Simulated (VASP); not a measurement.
# Cu2O (Cuprite) with PBEsol: from relaxation to properties

What structure and properties does PBEsol give Cu2O (Cuprite), and how near are they to the measured ones? The steps: full relaxation (PBEsol), second relaxation, density, ELF and potential (PBEsol), band structure (PBEsol), density of states (PBEsol), zone-centre phonons (PBEsol), independent-particle dielectric function (PBEsol), core-level energies (PBEsol), bands along the symmetry lines (HSE06), bands along the symmetry lines (TB-mBJ) and self-consistent run (PBEsol), changed input. The start is a cell from a database of measured crystal structures.

Method: PBEsol; plane waves and PAW (Cu, O), in the first sound run; inputs show where later runs differ, in VASP 6.6.1.

The experiments to compare with:

For Cu2O, cuprite, simple cubic (powder, 293 K), “Phonons, Nature of Bonding and Their Relation to Anomalous Thermal Expansion Behavior of M2O (M=Au, Ag, Cu)” (2013, arxiv:1311.4701) quotes earlier work: lattice constant a (cubic lattice parameter) 4.268 Å [room-temperature value, includes thermal expansion effects].

“Importance of surface oxygen vacancies for ultrafast hot carrier relaxation and transport in Cu2O” (2021, arxiv:2103.03167) quotes from earlier work for Cu2O, cuprite (literature value for bulk): band gap (direct band gap, experimental column) 2.17 eV.

Most raw output is cut from this account.

The database entry behind the starting cell differs from later determinations by our own check (0.1 to 0.3 % short, probably kX units), so it need not match the best structure at ambient conditions.

## 1. Starting point

Before any relaxation, the start is as follows. Symmetry: Pn-3m, No. 224, cubic system. Conventional cell: a = 4.260 Å, b = 4.260 Å, c = 4.260 Å, α = 90.00°, β = 90.00°, γ = 90.00°. Nearest to Cu lie 2 O at 1.84 Å. Nearest to O lie 4 Cu at 1.84 Å. Farther neighbours and most contacts between anions are not listed.

Coordinates:

```cif
data_structure
_symmetry_space_group_name_H-M 'Pn-3m:1'
_symmetry_Int_Tables_number 224
_cell_length_a 4.2600
_cell_length_b 4.2600
_cell_length_c 4.2600
_cell_angle_alpha 90.000
_cell_angle_beta 90.000
_cell_angle_gamma 90.000
_cell_volume 77.31
loop_
_atom_site_label
_atom_site_type_symbol
_atom_site_symmetry_multiplicity
_atom_site_Wyckoff_symbol
_atom_site_fract_x
_atom_site_fract_y
_atom_site_fract_z
_atom_site_occupancy
Cu1 Cu 4 b 0.25000 0.25000 0.25000 1
O1 O 2 a 0.00000 0.00000 0.00000 1
```

## 2. Full relaxation (PBEsol)

The start need not lie at this functional's minimum. ISIF = 3 frees volume, shape and positions, and EDIFFG sets the threshold on forces and stress at which the search stops. PBEsol restores the gradient expansion of exchange and is tuned for the cells of solids.

Input file INCAR:

```
SYSTEM = Cu2O
PREC = Accurate
ENCUT = 520
EDIFF = 1E-06
NELM = 100
ISMEAR = 0
SIGMA = 0.05
LREAL = .FALSE.
ALGO = Normal
GGA = PS
NBANDS = 34
LASPH = .TRUE.
LORBIT = 11
LWAVE = .FALSE.
LCHARG = .FALSE.
KPAR = 4
IBRION = 2
NSW = 60
ISIF = 3
EDIFFG = -0.01
```

Input file POSCAR:

```
Cu2O
1.0
    4.2600000000      0.0000000000      0.0000000000
    0.0000000000      4.2600000000      0.0000000000
    0.0000000000      0.0000000000      4.2600000000
Cu O
4 2
Direct
    0.2500000000      0.2500000000      0.2500000000
    0.2500000000      0.7500000000      0.7500000000
    0.7500000000      0.7500000000      0.2500000000
    0.7500000000      0.2500000000      0.7500000000
    0.0000000000      0.0000000000      0.0000000000
    0.5000000000      0.5000000000      0.5000000000
```

Input file KPOINTS:

```
Automatic mesh
0
Gamma
6 6 6
0 0 0
```

PAW data sets: Cu and O (PBE family, release 64).

The run is started by

```
> mpirun -np 4 vasp_std
```

Wall time 37 s (4 MPI ranks of AMD EPYC 7R43, shared host); peak memory 0.7 GiB.

The gap is read on the k-mesh alone, so it is an upper bound where the band edges lie off the mesh. The PAW data sets were made with PBE, which is usual practice but a small mismatch for other functionals. The run keeps the 48 symmetry operations of its start, so it cannot find a distortion of lower symmetry.

Step by step:

| step | energy less that of the first step (eV) | largest force (eV/Å) | pressure (GPa) | volume (Å³) |
| --- | --- | --- | --- | --- |
| 1 | 0.0000 | 0.0000 | -2.50 | 77.31 |
| 2 | -0.0088 | 0.0000 | 1.22 | 75.08 |
| 3 | -0.0117 | 0.0000 | 0.04 | 75.82 |

| conventional cell, symmetrised | before | after | change |
| --- | --- | --- | --- |
| a (Å) | 4.260 | 4.232 | -0.6 % |
| b (Å) | 4.260 | 4.232 | -0.6 % |
| c (Å) | 4.260 | 4.232 | -0.6 % |
| volume (Å³/atom) | 12.88 | 12.64 | -1.9 % |

The relaxed structure:

```xyz
6
Lattice="4.2324 0.0000 0.0000 0.0000 4.2324 0.0000 0.0000 0.0000 4.2324" Properties=species:S:1:pos:R:3 pbc="T T T"
Cu    1.0581    1.0581    1.0581
Cu    1.0581    3.1743    3.1743
Cu    3.1743    3.1743    1.0581
Cu    3.1743    1.0581    3.1743
O     0.0000    0.0000    0.0000
O     2.1162    2.1162    2.1162
```

This step gave:

```yaml
electrons: 56
bands: 34
irreducible_k_points: 20
symmetry_operations: 48
free_energy_toten: -29.97 eV
fermi_energy: 5.047 eV
pressure: 0.04376 GPa
metallic: no
valence_top_at_k: 0, 0, 0
conduction_bottom_at_k: 0, 0, 0
least_direct_gap_at_k: 0, 0, 0
scf_cycles_over_all_ionic_steps: 33
gap_on_the_k_mesh: 0.5496 eV
least_direct_gap_on_the_k_mesh: 0.5496 eV
```

It ends with forces that vanish by symmetry and a pressure of 0.04 GPa. The volume lies -1.9 % from that of the database's start, which holds the thermal and zero-point expansion of its experiment.

## 3. Second relaxation

A relaxation keeps the plane waves of the cell it began with, so it is repeated from the new cell, on a basis made for it.

INCAR is that of step 2.

Changes to POSCAR since step 2:

```diff
@@ -2,5 +2,5 @@
 1.0
-    4.2600000000      0.0000000000      0.0000000000
-    0.0000000000      4.2600000000      0.0000000000
-    0.0000000000      0.0000000000      4.2600000000
+    4.2323836902      0.0000000000      0.0000000000
+    0.0000000000      4.2323836902      0.0000000000
+    0.0000000000      0.0000000000      4.2323836902
 Cu O
```

KPOINTS is that of step 2.

The run is started by

```
> mpirun -np 4 vasp_std
```

The job ended after 16 s (4 MPI ranks; peak memory 0.65 GiB; 61 s of CPU time).

Little changed from the start: no atom moved by 0.005 Å and no cell edge by 0.1 %.

This step gave:

| Property | Result |
| --- | --- |
| Fermi energy | 5.048 eV |
| pressure | -0.06725 GPa |
| SCF cycles over all ionic steps | 15 |
| gap on the k-mesh | 0.5497 eV |
| least direct gap on the k-mesh | 0.5497 eV |

It ends with forces that vanish by symmetry and a pressure of -0.07 GPa. The volume moved by under 0.01 %: the run met its threshold at the first step.

## 4. Density, ELF and potential (PBEsol)

A single point on the relaxed cell gives a clean self-consistent state, with density, ELF and potential written out.

Changes to INCAR since step 3:

```diff
@@ -14,7 +14,5 @@
 LWAVE = .FALSE.
-LCHARG = .FALSE.
-KPAR = 4
-IBRION = 2
-NSW = 60
-ISIF = 3
-EDIFFG = -0.01
+LCHARG = .TRUE.
+ISIF = 2
+LELF = .TRUE.
+LVHAR = .TRUE.
```

POSCAR is that of step 3.

KPOINTS is that of step 3.

The run is started by

```
> mpirun -np 4 vasp_std
```

The job ended after 17 s (4 MPI ranks; peak memory 0.42 GiB).

This step gave:

```yaml
scf_cycles: 15
bands: 36
fermi_energy: 5.096 eV
pressure: -0.06686 GPa
gap_on_the_k_mesh: 0.5498 eV
least_direct_gap_on_the_k_mesh: 0.5498 eV
```

Valence electrons inside each PAW sphere by angular momentum. Sphere charges, by row:

| atom | s (e) | p (e) | d (e) | tot (e) |
| --- | --- | --- | --- | --- |
| Cu1 | 0.435 | 0.344 | 9.223 | 10 |
| Cu2 | 0.435 | 0.344 | 9.223 | 10 |
| Cu3 | 0.435 | 0.344 | 9.223 | 10 |
| Cu4 | 0.435 | 0.344 | 9.223 | 10 |
| O5 | 1.539 | 3.478 | 0 | 5.016 |
| O6 | 1.539 | 3.478 | 0 | 5.016 |

Electrostatic potential energy in the ac plane at fractional y = 0.250, with atoms of Cu within 0.2 Å of it. With pseudopotentials it is smooth inside the atoms' cores, unlike the true potential.

Values in eV, 14 rows by 14 columns, each cell a mean:
```
  1   2   2   2   2   2   2   1  -2 -11 -18 -16  -8  -1
  1   2   3   3   3   3   2  -1 -12 -28 -36 -35 -23  -8
  0   2   3   3   3   3   2  -4 -22 -40 -47 -47 -35 -16
  0   2   3   3   3   3   2  -5 -24 -42 -48 -47 -36 -18
  1   2   3   3   3   3   2  -2 -18 -35 -42 -40 -28 -11
  1   2   2   2   2   2   2   0  -5 -18 -24 -22 -12  -2
  2   1   1   0   0   1   1   1   0  -2  -5  -4  -1   1
  1  -2 -11 -18 -17  -8  -1   1   2   2   2   2   2   2
 -1 -12 -28 -36 -35 -23  -8   1   2   3   3   3   3   2
 -4 -22 -40 -47 -47 -35 -17   0   2   3   3   3   3   2
 -5 -24 -42 -48 -47 -36 -18   0   2   3   3   3   3   2
 -2 -18 -35 -42 -40 -28 -11   1   2   3   3   3   3   2
  0  -5 -18 -24 -22 -12  -2   1   2   2   2   2   2   2
  1   0  -2  -5  -4  -1   1   2   1   1   0   0   1   1
```
Columns run along a (4.2 Å; values clipped at the 3rd and 97th percentile), rows up along c (4.2 Å). Atoms in or near the plane, at fractional coordinates: Cu at (0.25, 0.25), Cu at (0.75, 0.75).

ELF in the ac plane at fractional y = 0.250, with atoms of Cu within 0.2 Å of it. It is the smooth field of the valence electrons, not physical close to the nuclei.

Ten even steps from '_' (0.01) to '@' (0.32), each cell a mean:
```
%%##==----====++****++====**
++++--::::::==++**--::::--==
----......::--++++______::==
==--......::--====______::++
==--::....--======..____--**
==--------++####++====++****
========--++%%@@##====++++++
++****++====**%%##==----====
++**--::::--==++++--::::::==
++++______::==----......::--
====______::++==--......::--
====..____--**==--::....--==
##++====++****==--------++##
@@##====++++++========--++%%
```
Columns run along a (4.2 Å), rows up along c (4.2 Å). Atoms in or near the plane, at fractional coordinates: Cu at (0.25, 0.25), Cu at (0.75, 0.75).

Valence density in the ac plane at fractional y = 0.250, with atoms of Cu within 0.2 Å of it. It is the smooth field of the valence electrons, not physical close to the nuclei.

Ten steps, logarithmic in the rise over the least value, from '_' (0 e/Å³) to '@' (14 e/Å³), each cell a mean:
```
::....________..::--==--::::
....__________..--**####++::
..____________::++%%@@@@##--
..____________::++%%@@@@##==
..__________..::==##%%%%**--
..________....::::==++++--::
__..........::::::::::::....
..::--==--::::::....________
..--**####++::....__________
::++%%@@@@##--..____________
::++%%@@@@##==..____________
::==##%%%%**--..__________..
::::==++++--::..________....
::::::::::....__..........::
```
Columns run along a (4.2 Å), rows up along c (4.2 Å). Atoms in or near the plane, at fractional coordinates: Cu at (0.25, 0.25), Cu at (0.75, 0.75).

In this run the pressure is -0.07 GPa, small enough to go on.

## 5. Band structure (PBEsol)

Levels along the symmetry lines show where the bands peak and cross; KPOINTS_OPT computes them in the converged potential.

Input file INCAR:

```
SYSTEM = Cu2O
PREC = Accurate
ENCUT = 520
EDIFF = 1E-06
NELM = 100
ISMEAR = 0
SIGMA = 0.05
LREAL = .FALSE.
ALGO = Normal
GGA = PS
NBANDS = 44
LASPH = .TRUE.
LORBIT = 11
LWAVE = .FALSE.
LCHARG = .FALSE.
KPAR = 4
```

POSCAR is that of step 4.

KPOINTS is that of step 4.

Input file KPOINTS_OPT:

```
Line mode
16
Line-mode
Reciprocal
  0.00000000   0.00000000   0.00000000 GAMMA
  0.00000000   0.50000000   0.00000000 X

  0.00000000   0.50000000   0.00000000 X
  0.50000000   0.50000000   0.00000000 M

  0.50000000   0.50000000   0.00000000 M
  0.00000000   0.00000000   0.00000000 GAMMA

  0.00000000   0.00000000   0.00000000 GAMMA
  0.50000000   0.50000000   0.50000000 R

  0.50000000   0.50000000   0.50000000 R
  0.00000000   0.50000000   0.00000000 X

  0.50000000   0.50000000   0.00000000 M
  0.50000000   0.50000000   0.50000000 R
```

The run is started by

```
> mpirun -np 4 vasp_std
```

Wall time 62 s (4 MPI ranks); peak memory 0.82 GiB.

This step gave:

```
SCF cycles                        : 14
bands                             : 44
Fermi energy                      : 5.120 eV
pressure                          : 0.03774 GPa
least gap on mesh and path        : 0.5494 eV
least direct gap on mesh and path : 0.5497 eV
```

The electronic bands at the labelled points (eV, zero at the valence-band top; v1 is the highest filled band, c1 the lowest empty one):

| point | v4 | v3 | v2 | v1 | c1 | c2 | c3 | c4 |
| --- | --- | --- | --- | --- | --- | --- | --- | --- |
| Γ | -1.61 | 0.00 | 0.00 | 0.00 | 0.55 | 1.11 | 1.11 | 8.02 |
| 0.47 of the way | -1.62 | -1.33 | -0.14 | -0.14 | 1.02 | 1.95 | 2.50 | 7.18 |
| X | -1.23 | -1.23 | -0.41 | -0.41 | 2.28 | 2.28 | 4.18 | 4.18 |
| 0.47 of the way | -1.28 | -1.28 | -0.55 | -0.55 | 2.26 | 2.26 | 3.90 | 3.90 |
| M | -1.24 | -1.24 | -0.68 | -0.68 | 1.88 | 1.88 | 3.87 | 3.87 |
| 0.47 of the way | -1.49 | -1.33 | -0.62 | -0.33 | 1.58 | 2.52 | 3.26 | 5.13 |
| Γ | -1.61 | 0.00 | 0.00 | 0.00 | 0.55 | 1.11 | 1.11 | 8.02 |
| 0.47 of the way | -1.57 | -0.89 | -0.89 | -0.43 | 1.75 | 3.07 | 3.07 | 4.82 |
| R | -1.03 | -0.58 | -0.58 | -0.58 | 2.37 | 2.37 | 2.37 | 4.93 |
| 0.47 of the way | -1.26 | -1.10 | -0.76 | -0.60 | 2.31 | 2.94 | 2.99 | 4.49 |
| X | -1.23 | -1.23 | -0.41 | -0.41 | 2.28 | 2.28 | 4.18 | 4.18 |
| jump to M | -1.24 | -1.24 | -0.68 | -0.68 | 1.88 | 1.88 | 3.87 | 3.87 |
| 0.47 of the way | -1.01 | -1.01 | -0.88 | -0.62 | 1.68 | 3.34 | 3.34 | 3.36 |
| R | -1.03 | -0.58 | -0.58 | -0.58 | 2.37 | 2.37 | 2.37 | 4.93 |

Of the projections kept (Cu, O), the largest for each band there; the rest of the weight can lie on other orbitals:

| point | v4 | v3 | v2 | v1 | c1 | c2 | c3 | c4 |
| --- | --- | --- | --- | --- | --- | --- | --- | --- |
| Γ | Cu 1.00 | Cu 0.86 | Cu 0.86 | Cu 0.86 | Cu 0.87 | Cu 1.00 | Cu 1.00 | Cu 0.63 |
| X | Cu 0.83 | Cu 0.83 | Cu 0.87 | Cu 0.87 | Cu 0.64 | Cu 0.64 | Cu 1.00 | Cu 1.00 |
| M | Cu 0.84 | Cu 0.84 | Cu 0.87 | Cu 0.87 | Cu 0.88 | Cu 0.88 | Cu 0.51 | Cu 0.51 |
| Γ | Cu 1.00 | Cu 0.86 | Cu 0.86 | Cu 0.86 | Cu 0.87 | Cu 1.00 | Cu 1.00 | Cu 0.63 |
| R | Cu 0.97 | Cu 0.92 | Cu 0.92 | Cu 0.92 | Cu 0.54 | Cu 0.54 | Cu 0.54 | Cu 0.63 |
| X | Cu 0.83 | Cu 0.83 | Cu 0.87 | Cu 0.87 | Cu 0.64 | Cu 0.64 | Cu 1.00 | Cu 1.00 |

The path finds the gap of the mesh within 0.02 eV, so the mesh comes close to both band edges.

## 6. Density of states (PBEsol)

A density of states needs more k-points than a total energy; ISMEAR = -5 takes tetrahedra, and LORBIT projects the states on the PAW spheres. The mesh is finer than in the run before.

Changes to INCAR since step 5:

```diff
@@ -5,3 +5,3 @@
 NELM = 100
-ISMEAR = 0
+ISMEAR = -5
 SIGMA = 0.05
@@ -16 +16,2 @@
 KPAR = 4
+NEDOS = 2001
```

POSCAR is that of step 5.

Input file KPOINTS:

```
Automatic mesh
0
Gamma
9 9 9
0 0 0
```

The run is started by

```
> mpirun -np 4 vasp_std
```

Wall time 33 s (4 MPI ranks); peak memory 0.8 GiB; 2.1 min of CPU time.

Numbers from this step:

```
irreducible k-points           : 35
Fermi energy                   : 4.827 eV
pressure                       : 0.006444 GPa
gap on the k-mesh              : 0.5497 eV
least direct gap on the k-mesh : 0.5497 eV
```

The density of states has structure finer than the step of the table below, so its rows give means over 0.5 eV, whole bins alone (the curve runs from -12.0 to 7.57 eV). Peaks (eV: height): total -7.45: 15.6, -2.36: 34.4, -1.87: 35.5, -0.64: 13.1; Cu d -3.02: 10.2, -2.36: 31.5, -1.87: 34.0, -0.64: 9.51; O p -7.45: 6.75, -5.89: 5.94, -1.29: 1.34, -0.64: 1.25; Cu p -7.45: 0.300, -5.89: 1.40, -1.29: 0.305, 2.56: 0.634; Cu s -7.45: 1.83, -3.18: 0.422, -0.64: 1.22, 4.94: 0.427.

States under -12.0 eV and over 7.6 eV are left out. Table of density of states by energy, zero at the valence-band top; means over each step; values in states/eV/cell:

| energy (eV) | total | Cu d | O p | Cu p | Cu s |
| --- | --- | --- | --- | --- | --- |
| -8.0 | 0 | 0 | 0 | 0 | 0 |
| -7.5 | 6.12 | 1.33 | 2.66 | 0.129 | 0.711 |
| -7.0 | 4.77 | 1.11 | 2.17 | 0.138 | 0.445 |
| -6.5 | 3.01 | 0.590 | 1.43 | 0.202 | 0.166 |
| -6.0 | 6.70 | 1.03 | 3.39 | 0.753 | 0.0657 |
| -5.5 | 3.18 | 0.458 | 1.70 | 0.364 | 0.0199 |
| -5.0 | 0.266 | 0.0206 | 0.159 | 0.0339 | 0.00149 |
| -4.5 | 0.402 | 0.170 | 0.0454 | 0.00983 | 0.0491 |
| -4.0 | 1.16 | 0.609 | 0.0485 | 0.0228 | 0.132 |
| -3.5 | 3.02 | 1.98 | 0.0415 | 0.0534 | 0.242 |
| -3.0 | 8.20 | 6.63 | 0.0590 | 0.108 | 0.210 |
| -2.5 | 18.4 | 16.5 | 0.156 | 0.143 | 0.0823 |
| -2.0 | 24.8 | 23.6 | 0.164 | 0.0951 | 0.0630 |
| -1.5 | 12.6 | 11.1 | 0.716 | 0.185 | 0.127 |
| -1.0 | 4.23 | 3.24 | 0.400 | 0.0917 | 0.209 |
| -0.5 | 6.74 | 4.87 | 0.727 | 0.0546 | 0.590 |
| 0.0 | 0.604 | 0.430 | 0.0805 | 0.00298 | 0.0543 |
| 0.5 | 0.0389 | 0.0243 | 0.00118 | 1.7e-4 | 0.00305 |
| 1.0 | 0.349 | 0.193 | 0.0275 | 0.00521 | 0.0273 |
| 1.5 | 0.902 | 0.369 | 0.103 | 0.0579 | 0.0691 |
| 2.0 | 3.07 | 0.902 | 0.375 | 0.322 | 0.257 |
| 2.5 | 2.89 | 0.691 | 0.429 | 0.448 | 0.124 |
| 3.0 | 2.68 | 0.512 | 0.506 | 0.483 | 0.0492 |
| 3.5 | 2.06 | 0.384 | 0.414 | 0.387 | 0.0215 |
| 4.0 | 1.47 | 0.281 | 0.251 | 0.204 | 0.106 |
| 4.5 | 1.17 | 0.189 | 0.110 | 0.220 | 0.0910 |
| 5.0 | 1.74 | 0.312 | 0.224 | 0.204 | 0.252 |
| 5.5 | 1.54 | 0.224 | 0.136 | 0.214 | 0.248 |
| 6.0 | 1.68 | 0.204 | 0.104 | 0.258 | 0.284 |
| 6.5 | 1.86 | 0.201 | 0.0992 | 0.291 | 0.341 |
| 7.0 | 1.51 | 0.153 | 0.105 | 0.220 | 0.311 |

The gap on this mesh is 0.55 eV. In the top eV of the valence band the largest shares in the PAW spheres are Cu d 73 %, O p 11 % and Cu s 8 %. The rest lies in smaller channels or between the spheres.

## 7. Zone-centre phonons (PBEsol)

Zone-centre modes test whether the atoms sit at a minimum within this cell. IBRION = 8 takes the force constants from linear response, which needs tightly converged orbitals.

Input file INCAR:

```
SYSTEM = Cu2O
PREC = Accurate
ENCUT = 520
EDIFF = 1E-08
NELM = 100
ISMEAR = 0
SIGMA = 0.05
LREAL = .FALSE.
ALGO = Normal
GGA = PS
NBANDS = 34
LASPH = .TRUE.
LORBIT = 11
LWAVE = .FALSE.
LCHARG = .FALSE.
KPAR = 4
IBRION = 8
ISIF = 2
```

POSCAR is that of step 6.

Input file KPOINTS:

```
Automatic mesh
0
Gamma
6 6 6
0 0 0
```

The run is started by

```
> mpirun -np 4 vasp_std
```

Wall time 3.2 min (4 MPI ranks); peak memory 1.6 GiB.

Energies printed during the response cycles are not total energies of the cell.

This step gave:

| Property | Result |
| --- | --- |
| bands | 34 |
| irreducible k-points | 20 |
| pressure of the cell | -0.02950 GPa |
| largest force of the cell | 0 eV/Å |
| Fermi energy | 5.048 eV |

Transverse limit, no LO-TO splitting. Modes at Γ, with each element's share of the kinetic energy:

| mode | frequency (cm⁻¹) | symmetry | Cu % | O % |
| --- | --- | --- | --- | --- |
| 1 | -0.9 | acoustic | 89 | 11 |
| 2 | -0.9 | acoustic | 89 | 11 |
| 3 | -0.9 | acoustic | 89 | 11 |
| 4 | 70.6 | T2u | 100 | 0 |
| 5 | 70.6 | T2u | 100 | 0 |
| 6 | 70.6 | T2u | 100 | 0 |
| 7 | 85.6 | Eu | 100 | 0 |
| 8 | 85.6 | Eu | 100 | 0 |
| 9 | 146.2 | T1u | 88 | 12 |
| 10 | 146.2 | T1u | 88 | 12 |
| 11 | 146.2 | T1u | 88 | 12 |
| 12 | 362.9 | A2u | 100 | 0 |
| 13 | 532.5 | T2g | 0 | 100 |
| 14 | 532.5 | T2g | 0 | 100 |
| 15 | 532.5 | T2g | 0 | 100 |
| 16 | 653.2 | T1u | 24 | 76 |
| 17 | 653.2 | T1u | 24 | 76 |
| 18 | 653.2 | T1u | 24 | 76 |

Displacements in mode 6 (70.6 cm⁻¹), the largest set to 1:
```
Cu1  0.49  0.14 -0.63
Cu2 -0.49 -1.00  0.51
Cu3 -0.37  1.00  0.63
Cu4  0.37 -0.14 -0.51
O5   0.00  0.00  0.00
O6   0.00  0.00  0.00
```

Displacements in mode 15 (532.5 cm⁻¹), the largest set to 1:
```
Cu1  0.00  0.00  0.00
Cu2  0.00  0.00  0.00
Cu3  0.00  0.00  0.00
Cu4  0.00  0.00  0.00
O5   0.04  0.10 -1.00
O6  -0.04 -0.10  1.00
```

The three acoustic modes lie within 0.9 cm⁻¹ of zero, and all others are real. By the characters of their eigenvectors the optical modes sort into (cm⁻¹) Raman active: T2g 533; infrared active: T1u 146, T1u 653; silent: T2u 71, Eu 86, A2u 363. With a centre of inversion no mode is active in both.

(Part 1 of 2 ends here.)

[Lines on the potential files, build, host, timing and source positions are cut from VASP's logs without a mark.]

[Logs are printed without paths, hosts, clocks, repeated set-up lines and the standing remarks that a program may print on its own settings, such as how far it seeks lower states.]

[Hosts, paths, dates, database ids (printed as entryN), source tags and the programs' standing remarks are cut or masked in the printed files.]

[A measured line is paired with the nearest computed mode of its activity, which favours agreement.]

[In band tables of VASP the shares of atoms and orbitals are scaled to a sum of 1 inside the atoms' spheres.]
